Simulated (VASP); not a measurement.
# La3Pb (Pm-3m) in VASP: further runs, part 2 of 2

VASP 6.6.1.

## Step 3: Relaxation of cell and atoms, r2SCAN

This run uses another cell than the first one, of 32.65 Å³/atom.

Contents of POSCAR:

```
La3Pb
1.0
    5.0733230000      0.0000000000      0.0000000000
    0.0000000000      5.0733230000      0.0000000000
    0.0000000000      0.0000000000      5.0733230000
La Pb
3 1
Direct
    0.5000000000      0.5000000000      0.0000000000
    0.0000000000      0.5000000000      0.5000000000
    0.5000000000      0.0000000000      0.5000000000
    0.0000000000      0.0000000000      0.0000000000
```

Contents of INCAR.step1:

```
  PREC = Accurate
  ENCUT = 600
  ISMEAR = 1
  SIGMA = 0.05
  LREAL = F
  LASPH = T
  NELM = 60
  GGA = PE
  ALGO = Normal
  EDIFF = 1E-4
  LWAVE = T
  LCHARG = F
```

Contents of INCAR.step2:

```
  PREC = Accurate
  ENCUT = 600
  EDIFF = 1E-6
  ISMEAR = 1
  SIGMA = 0.05
  LREAL = F
  LASPH = T
  NELM = 60
  ALGO = Normal
  ISIF = 3
  LWAVE = F
  LCHARG = F
  METAGGA = R2SCAN
  LMIXTAU = T
  IBRION = 2
  NSW = 80
  EDIFFG = -0.02
  ISTART = 1
```

Contents of KPOINTS:

```
Automatic mesh
0
Gamma
  4 4 4
```

Potentials or basis: VASP PAW PBE potentials, release 64 (La, Pb_d).

Started as:

```sh
$ cat potpaw_PBE.64/La/POTCAR potpaw_PBE.64/Pb_d/POTCAR > POTCAR
$ cp INCAR.step1 INCAR
$ mpirun -np 1 vasp_std > vasp.out
$ cp INCAR.step2 INCAR
$ mpirun -np 1 vasp_std > vasp.out
```

OUTCAR:

```text
PREC = Accurate
   ENCUT = 600
   EDIFF = 1E-6
   ISMEAR = 1
   LREAL = F
   LASPH = T
   NELM = 60
   ISIF = 3
   METAGGA = R2SCAN
   IBRION = 2
   NSW = 80
   EDIFFG = -0.02
   ISTART = 1

 ion  position               nearest neighbor table
   1  0.500  0.500  0.000-   2 3.59   3 3.59   4 3.59   2 3.59   3 3.59   3 3.59   4 3.59   3 3.59
                             2 3.59   4 3.59   2 3.59   4 3.59
   2  0.000  0.500  0.500-   1 3.59   3 3.59   4 3.59   1 3.59   4 3.59   3 3.59   4 3.59   4 3.59
                             1 3.59   3 3.59   1 3.59   3 3.59
   3  0.500  0.000  0.500-   1 3.59   2 3.59   4 3.59   1 3.59   4 3.59   1 3.59   2 3.59   1 3.59
                             2 3.59   4 3.59   4 3.59   2 3.59
   4  0.000  0.000  0.000-   1 3.59   2 3.59   3 3.59   2 3.59   3 3.59   1 3.59   2 3.59   2 3.59
                             1 3.59   3 3.59   3 3.59   1 3.59

  LATTYP: Found a simple cubic cell.
 ALAT       =     5.0733230000

  Lattice vectors:

 A1 = (   5.0733230000,   0.0000000000,   0.0000000000)
 A2 = (   0.0000000000,   5.0733230000,   0.0000000000)
 A3 = (   0.0000000000,   0.0000000000,   5.0733230000)

Analysis of symmetry for initial positions (statically):
[... 214 lines left out ...]
 val. band max:        8.6344799440   @ k =   0.0000   0.0000   0.0000
 cond. band min:       8.6596778878   @ k =   0.5000   0.2500   0.2500
 fundamental gap:      0.0251979438
 Fermi energy:         8.6594155567

 k-point     1 :       0.0000    0.0000    0.0000
  band No.  band energies     occupation
      1     -25.4444      2.00000
      2     -25.0964      2.00000
      3     -25.0964      2.00000
      4      -9.3067      2.00000
      5      -9.3067      2.00000
      6      -9.3067      2.00000
[... 299 lines left out ...]
     27      10.1514      0.00000
     28      10.1514      0.00000

------------------------ aborting loop because EDIFF is reached ----------------------------------------

  FORCE on cell =-STRESS in cart. coord.  units (eV):
  Direction    XX          YY          ZZ          XY          YZ          ZX
  --------------------------------------------------------------------------------------
  -------------------------------------------------------------------------------------
  Total        0.0312530      0.0312530      0.0312530     -0.0000000     -0.0000000      0.0000000
  in kB        0.3854248      0.3854248      0.3854248     -0.0000000     -0.0000000      0.0000000
  external PRESSURE =       0.3854248 kB  Pullay stress =       0.0000000 kB

 VOLUME and BASIS-vectors are now :
 -----------------------------------------------------------------------------
  energy-cutoff  :      600.00
  volume of cell :      129.92
      direct lattice vectors                 reciprocal lattice vectors
     5.064707789  0.000000000 -0.000000000     0.197444757  0.000000000  0.000000000
    -0.000000000  5.064707789 -0.000000000    -0.000000000  0.197444757 -0.000000000
    -0.000000000  0.000000000  5.064707789     0.000000000  0.000000000  0.197444757

 POSITION                                       TOTAL-FORCE (eV/Angst)
 -----------------------------------------------------------------------------------
      2.53235      2.53235     -0.00000         0.000000      0.000000      0.000000
     -0.00000      2.53235      2.53235         0.000000     -0.000000      0.000000
      2.53235      0.00000      2.53235        -0.000000     -0.000000      0.000000
      0.00000      0.00000      0.00000        -0.000000      0.000000      0.000000
 -----------------------------------------------------------------------------------
    total drift:                               -0.000000     -0.000000     -0.000000

  FREE ENERGIE OF THE ION-ELECTRON SYSTEM (eV)
  ---------------------------------------------------
  free  energy   TOTEN  =      -147.4021746307 eV

  energy  without entropy=     -147.3995240248  energy(sigma->0) =     -147.40129110

 reached required accuracy - stopping structural energy minimisation
```

OUTCAR.step1:

```text
PREC = Accurate
   ENCUT = 600
   ISMEAR = 1
   LREAL = F
[... 526 lines left out ...]
      2.53666      2.53666      0.00000         0.000000      0.000000      0.000000
      0.00000      2.53666      2.53666         0.000000      0.000000      0.000000
      2.53666      0.00000      2.53666         0.000000      0.000000      0.000000
      0.00000      0.00000      0.00000         0.000000      0.000000      0.000000
 -----------------------------------------------------------------------------------
    total drift:                               -0.000000     -0.000000     -0.000000

  FREE ENERGIE OF THE ION-ELECTRON SYSTEM (eV)
  ---------------------------------------------------
  free  energy   TOTEN  =       -19.7078636310 eV

  energy  without entropy=      -19.7055581130  energy(sigma->0) =      -19.70709513
```

Run time: 6.9 min. Hardware: 1 thread of Intel Xeon Platinum 8488C (Sapphire Rapids), shared host; peak memory 0.32 GiB.

What came out:

| Quantity | Value |
| --- | --- |
| Free energy | -147.4022 eV |
| Relaxed volume | 32.48 Å³/atom |
| Relaxed cell | a = 5.065 Å, b = 5.065 Å, c = 5.065 Å, α = 90.00°, β = 90.00°, γ = 90.00° |
| Space group after relaxing (to 0.1 Å) | Pm-3m (No. 221) |
| Energy gained by relaxing | 0.1 meV/atom |
| Ionic steps | 2 |
| Pressure after relaxing | 0.0 GPa |
| Band gap on the k mesh | zero (an odd number of electrons rules out a gap without spin polarisation) |

The path:
```tsv
step	energy change (eV)	largest force (eV/Å)	pressure (GPa)	volume (Å³)
1	0.0000	0.0000	-0.17	130.58
2	-0.0003	0.0000	0.04	129.92
```

Final structure:
```xyz
4
Lattice="5.0647 0.0000 0.0000 0.0000 5.0647 0.0000 0.0000 0.0000 5.0647" Properties=species:S:1:pos:R:3 pbc="T T T"
La    2.5324    2.5324    0.0000
La    0.0000    2.5324    2.5324
La    2.5324    0.0000    2.5324
Pb    0.0000    0.0000    0.0000
```

Caveat: the PAW data sets were made with another functional, which shifts forces and pressure a little; spin-orbit coupling is left out, which moves the levels of the heavy elements.

The gap in the log of VASP goes by the Fermi energy; the results here count the filled bands.